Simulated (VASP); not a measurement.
# Li3Au in VASP: further runs

The runs below take Li3Au through single point, with LDA, r2SCAN.

Program: VASP 6.6.1. These are calculated values, not measurements. Logs are shortened: lines on timing, memory, paths and dates and some standing lists are left out, and cuts for length are marked.

## (1) The cell of the first run

The structure is cubic, space group Fm-3m (No. 225). The conventional cell has a = 5.970 Å, b = 5.970 Å, c = 5.970 Å, α = 90.00°, β = 90.00°, γ = 90.00°. Li (site symmetry -43m) has 10 Li at 2.58 to 2.98 Å and 4 Au at 2.58 Å within 3.4 Å. Li (site symmetry m-3m) has 8 Li at 2.58 Å and 6 Au at 2.98 Å within 3.4 Å. Au (site symmetry m-3m) has 14 Li at 2.58 to 2.98 Å within 3.4 Å.

## (2) Single point, LDA

INCAR reads:

```
SYSTEM = Li3Au
ALGO = Normal
EDIFF = 1E-6
ENCUT = 750
GGA_COMPAT = .False.
ISIF = 2
ISMEAR = 0
LASPH = .True.
LCHARG = .False.
LREAL = .False.
LWAVE = .False.
NBANDS = 18
NELM = 120
PREC = Accurate
SIGMA = 0.05
```

KPOINTS reads:

```
k-points
0
Gamma
  10 10 10
  0 0 0
```

POSCAR reads:

```
Li3Au
1.0
    0.0000000000      2.9848422154      2.9848422154
    2.9848422154      0.0000000000      2.9848422154
    2.9848422154      2.9848422154      0.0000000000
Li Au
3 1
Direct
    0.2500000000      0.2500000000      0.2500000000
    0.7500000000      0.7500000000      0.7500000000
    0.5000000000      0.5000000000      0.5000000000
    0.0000000000      0.0000000000      0.0000000000
```

Potentials or basis: VASP PAW LDA potentials, release 64 (Li_sv, Au).

On the command line:

```
$ cat potpaw_LDA.64/Li_sv/POTCAR potpaw_LDA.64/Au/POTCAR > POTCAR
$ mpirun -np 1 vasp_std > vasp.out
```

OUTCAR:

```text
SYSTEM = Li3Au
   EDIFF = 1E-6
   ENCUT = 750
   ISIF = 2
   ISMEAR = 0
   LASPH = .True.
   LREAL = .False.
   NELM = 120
   PREC = Accurate

 ion  position               nearest neighbor table
   1  0.250  0.250  0.250-   4 2.58   4 2.58   4 2.58   3 2.58   3 2.58   3 2.58   4 2.58   3 2.58

   2  0.750  0.750  0.750-   3 2.58   3 2.58   3 2.58   4 2.58   4 2.58   4 2.58   4 2.58   3 2.58

   3  0.500  0.500  0.500-   1 2.58   1 2.58   1 2.58   2 2.58   2 2.58   2 2.58   2 2.58   1 2.58
                             4 2.98   4 2.98   4 2.98   4 2.98   4 2.98   4 2.98
   4  0.000  0.000  0.000-   2 2.58   2 2.58   2 2.58   1 2.58   1 2.58   1 2.58   2 2.58   1 2.58
                             3 2.98   3 2.98   3 2.98   3 2.98   3 2.98   3 2.98

  LATTYP: Found a face centered cubic cell.
 ALAT       =     5.9696844308

  Lattice vectors:

 A1 = (   0.0000000000,   2.9848422154,   2.9848422154)
 A2 = (   2.9848422154,   0.0000000000,   2.9848422154)
 A3 = (   2.9848422154,   2.9848422154,   0.0000000000)

Analysis of symmetry for initial positions (statically):
=====================================================================
 Subroutine PRICEL returns:
 Original cell was already a primitive cell.

 Routine SETGRP: Setting up the symmetry group for a
 face centered cubic supercell.

 Subroutine GETGRP returns: Found 48 space group operations
 (whereof 48 operations were pure point group operations)
 out of a pool of 48 trial point group operations.

The static configuration has the point symmetry O_h .

Analysis of symmetry for dynamics (positions and initial velocities):
=====================================================================
 Subroutine PRICEL returns:
 Original cell was already a primitive cell.

 Routine SETGRP: Setting up the symmetry group for a
 face centered cubic supercell.

 Subroutine GETGRP returns: Found 48 space group operations
 (whereof 48 operations were pure point group operations)
 out of a pool of 48 trial point group operations.

The dynamic configuration has the point symmetry O_h .

 Subroutine INISYM returns: Found 48 space group operations
 (whereof 48 operations are pure point group operations),
 and found     1 'primitive' translations

----------------------------------------------------------------------------------------

                                     Primitive cell

  volume of cell :      53.1856

  direct lattice vectors                    reciprocal lattice vectors
     0.000000000  2.984842215  2.984842215    -0.167513042  0.167513042  0.167513042
     2.984842215  0.000000000  2.984842215     0.167513042 -0.167513042  0.167513042
     2.984842215  2.984842215  0.000000000     0.167513042  0.167513042 -0.167513042

  length of vectors
     4.221204343  4.221204343  4.221204343     0.290141100  0.290141100  0.290141100

  position of ions in fractional coordinates (direct lattice)
     0.250000000  0.250000000  0.250000000
     0.750000000  0.750000000  0.750000000
     0.500000000  0.500000000  0.500000000
     0.000000000  0.000000000  0.000000000

  ion indices of the primitive-cell ions
   primitive index   ion index
                 1           1
                 2           2
                 3           3
                 4           4

----------------------------------------------------------------------------------------

 KPOINTS: k-points

Automatic generation of k-mesh.
 Grid dimensions read from file:
 generate k-points for:   10   10   10

 Generating k-lattice:

  Cartesian coordinates                     Fractional coordinates (reciprocal lattice)
    -0.016751304  0.016751304  0.016751304     0.100000000  0.000000000  0.000000000
     0.016751304 -0.016751304  0.016751304     0.000000000  0.100000000  0.000000000
     0.016751304  0.016751304 -0.016751304     0.000000000  0.000000000  0.100000000

  Length of vectors
     0.029014110  0.029014110  0.029014110

  Shift w.r.t. Gamma in fractional coordinates (k-lattice)
     0.000000000  0.000000000  0.000000000

 Subroutine IBZKPT returns following result:
 ===========================================

 Found     47 irreducible k-points:

 Following reciprocal coordinates:
            Coordinates               Weight
  0.000000  0.000000  0.000000      1.000000
  0.100000  0.000000  0.000000      8.000000
  0.200000  0.000000  0.000000      8.000000
  0.300000  0.000000  0.000000      8.000000
  0.400000  0.000000  0.000000      8.000000
  0.500000  0.000000  0.000000      4.000000
[... 16 lines left out ...]
  0.300000  0.300000  0.000000      6.000000
  0.400000  0.300000  0.000000     24.000000
 [... further k-points ...]
   k-points           NKPTS =     47   k-points in BZ     NKDIM =     47   number of bands    NBANDS=     18
   number of dos      NEDOS =    301   number of ions     NIONS =      4
   total plane-waves  NPLWV =  64000
   dimension x,y,z NGX =    40 NGY =   40 NGZ =   40
   dimension x,y,z NGXF=    80 NGYF=   80 NGZF=   80
   ions per type =               3   1
   NGX,Y,Z   is equivalent  to a cutoff of  15.75, 15.75, 15.75 a.u.
   NGXF,Y,Z  is equivalent  to a cutoff of  31.51, 31.51, 31.51 a.u.
 SYSTEM =  Li3Au
   PREC   = accura    normal or accurate (medium, high low for compatibility)
   ISTART =      0    job   : 0-new  1-cont  2-samecut
   ICHARG =      2    charge: 1-file 2-atom 10-const
   ISPIN  =      1    spin polarized calculation?
   LNONCOLLINEAR =      F non collinear calculations
   LSORBIT =      F    spin-orbit coupling
   LASPH  =      T    aspherical Exc in radial PAW
   ENCUT  =  750.0 eV  55.12 Ry    7.42 a.u.   9.43  9.43  9.43*2*pi/ulx,y,z
   NELM   =    120;   NELMIN=  2; NELMDL= -5     # of ELM steps
   EDIFF  = 0.1E-05   stopping-criterion for ELM
   LREAL  =      F    real-space projection
   EDIFFG = 0.1E-04   stopping-criterion for IOM
   NSW    =      0    number of steps for IOM
   IBRION =     -1    ionic relax: 0-MD 1-quasi-New 2-CG
   NFREE  =      0    steps in history (QN), initial steepest desc. (CG)
   ISIF   =      2    stress and relaxation
   ISYM   =      2    0-nonsym 1-usesym 2-fastsym
   POTIM  = 0.5000    time-step for ionic-motion
   TEBEG  =    0.0;   TEEND  =   0.0 temperature during run
   PSTRESS=    0.0 pullay stress
   NELECT =      20.0000    total number of electrons
   NUPDOWN=      -1.0000    fix difference up-down
   EMIN   =  10.00;   EMAX   =-10.00  energy-range for DOS
   EFERMI =   0.00;   METHOD = LEGACY
   ISMEAR =     0;   SIGMA  =   0.05  broadening in eV -4-tet -1-fermi 0-gaus
   EFERMI_NEDOS =   21; number of points for ismear=-14 and -15
   IALGO  =     38    algorithm
   IMIX   =      4    mixing-type and parameters
     AMIX     =   0.40;   BMIX     =  1.00
     AMIX_MAG =   1.60;   BMIX_MAG =  1.00
  volume/ion in A,a.u.               =      13.30        89.73
  Fermi-wavevector in a.u.,A,eV,Ry     =   1.181644  2.232984 18.997589  1.396283
  Thomas-Fermi vector in A             =   2.317914
   LORBIT       =      0    0 simple, 1 ext, 2 COOP (PROOUT), +10 PAW based schemes
   GGA     = CA    functional components
   LHFCALC =     F    Hartree Fock is set to
   AEXX    =    0.0000 exact exchange contribution
   IVDW    =     0    specifies the selected vdW correction
   LEPSILON=     F    determine dielectric tensor
   LRPA    =     F    only Hartree local field effects (RPA)
 non-spin polarized calculation
 Gauss-broadening in eV      SIGMA  =   0.05
  energy-cutoff  :      750.00
  volume of cell :       53.19
 maximum number of plane-waves:      2507
 NGX is ok and might be reduce to    40
   NGX = 19   NGY = 19   NGZ = 19

 number of electron      20.0000003 magnetization

 Free energy of the ion-electron system (eV)
  ---------------------------------------------------
  ext. energy  EPLUGINS =         0.00000000
  ---------------------------------------------------
  free energy    TOTEN  =       -12.16973017 eV

  energy without entropy =      -12.16797075  energy(sigma->0) =      -12.16885046

 E-fermi :   4.5977     XC(G=0): -10.0063

 val. band max:        4.5940653366   @ k =   0.4000   0.2000   0.1000
 cond. band min:       4.6170513324   @ k =  -0.4000   0.5000   0.1000
 fundamental gap:      0.0229859957
 Fermi energy:         4.5977066341

 k-point     1 :       0.0000    0.0000    0.0000
  band No.  band energies     occupation
      1     -40.5310      2.00000
      2     -39.9782      2.00000
      3     -39.9527      2.00000
      4      -1.7994      2.00000
      5      -0.3202      2.00000
      6      -0.3202      2.00000
[... 10 lines left out ...]
     17      11.9599      0.00000
     18      11.9599      0.00000

 k-point     2 :       0.1000    0.0000    0.0000
  band No.  band energies     occupation
      1     -40.5305      2.00000
      2     -39.9778      2.00000
      3     -39.9535      2.00000
      4      -1.7051      2.00000
      5      -0.3067      2.00000
      6      -0.2941      2.00000
[... 10 lines left out ...]
     17      11.9307      0.00000
     18      12.4346      0.00000

 k-point     3 :       0.2000    0.0000    0.0000
  band No.  band energies     occupation
      1     -40.5293      2.00000
      2     -39.9765      2.00000
      3     -39.9557      2.00000
      4      -1.4430      2.00000
      5      -0.2461      2.00000
      6      -0.2437      2.00000
[... 10 lines left out ...]
     17      12.6119      0.00000
     18      12.8510      0.00000

 k-point     4 :       0.3000    0.0000    0.0000
  band No.  band energies     occupation
      1     -40.5277      2.00000
      2     -39.9744      2.00000
      3     -39.9590      2.00000
      4      -1.1080      2.00000
      5      -0.2332      2.00000
      6      -0.2332      2.00000
[... 375 lines left out ...]
      4      -0.9255      2.00000
      5      -0.1944      2.00000
      6      -0.1888      2.00000
[... 10 lines left out ...]
     17      13.0293      0.00000
     18      16.0312      0.00000

 k-point    23 :       0.3000    0.3000    0.0000
  band No.  band energies     occupation
      1     -40.5267      2.00000
      2     -39.9746      2.00000
      3     -39.9595      2.00000
      4      -0.8933      2.00000
      5      -0.2775      2.00000
      6       0.0352      2.00000
[... 10 lines left out ...]
     17      16.9611      0.00000
     18      16.9615      0.00000

 k-point    24 :       0.4000    0.3000    0.0000
  band No.  band energies     occupation
      1     -40.5257      2.00000
      2     -39.9734      2.00000
      3     -39.9614      2.00000
      4      -0.7409      2.00000
      5      -0.2483      2.00000
      6       0.0367      2.00000
[... 10 lines left out ...]
     17      16.8146      0.00000
     18      17.5606      0.00000

 [... further k-points ...]

------------------------ aborting loop because EDIFF is reached ----------------------------------------

  FORCE on cell =-STRESS in cart. coord.  units (eV):
  Direction    XX          YY          ZZ          XY          YZ          ZX
  --------------------------------------------------------------------------------------
  -------------------------------------------------------------------------------------
  Total        0.9991696      0.9991696      0.9991696     -0.0000000      0.0000000      0.0000000
  in kB       30.0992493     30.0992493     30.0992493     -0.0000000      0.0000000      0.0000000
  external PRESSURE =      30.0992493 kB  Pullay stress =       0.0000000 kB

 VOLUME and BASIS-vectors are now :
 -----------------------------------------------------------------------------
  energy-cutoff  :      750.00
  volume of cell :       53.19
      direct lattice vectors                 reciprocal lattice vectors
     0.000000000  2.984842215  2.984842215    -0.167513042  0.167513042  0.167513042
     2.984842215  0.000000000  2.984842215     0.167513042 -0.167513042  0.167513042
     2.984842215  2.984842215  0.000000000     0.167513042  0.167513042 -0.167513042

 POSITION                                       TOTAL-FORCE (eV/Angst)
 -----------------------------------------------------------------------------------
      1.49242      1.49242      1.49242        -0.000000     -0.000000      0.000000
      4.47726      4.47726      4.47726         0.000000      0.000000     -0.000000
      2.98484      2.98484      2.98484        -0.000000      0.000000     -0.000000
      0.00000      0.00000      0.00000        -0.000000      0.000000     -0.000000
 -----------------------------------------------------------------------------------
    total drift:                               -0.000000      0.000000      0.000000

  FREE ENERGIE OF THE ION-ELECTRON SYSTEM (eV)
  ---------------------------------------------------
  free  energy   TOTEN  =       -12.1697301674 eV

  energy  without entropy=      -12.1679707506  energy(sigma->0) =      -12.16885046
```

Wall time 30 s (1 thread of Intel Xeon 6975P-C (Granite Rapids), shared host); peak memory 0.24 GiB.

Results:

* Free energy: -12.1697 eV
* Pressure: 3.0 GPa
* Band gap on the k mesh: zero (bands 10 and 11 overlap by 5.02 eV)

Caveat: the cell stands under pressure; spin-orbit coupling is left out, which moves the levels of the heavy elements.

(Part 1 of 3 ends here.)
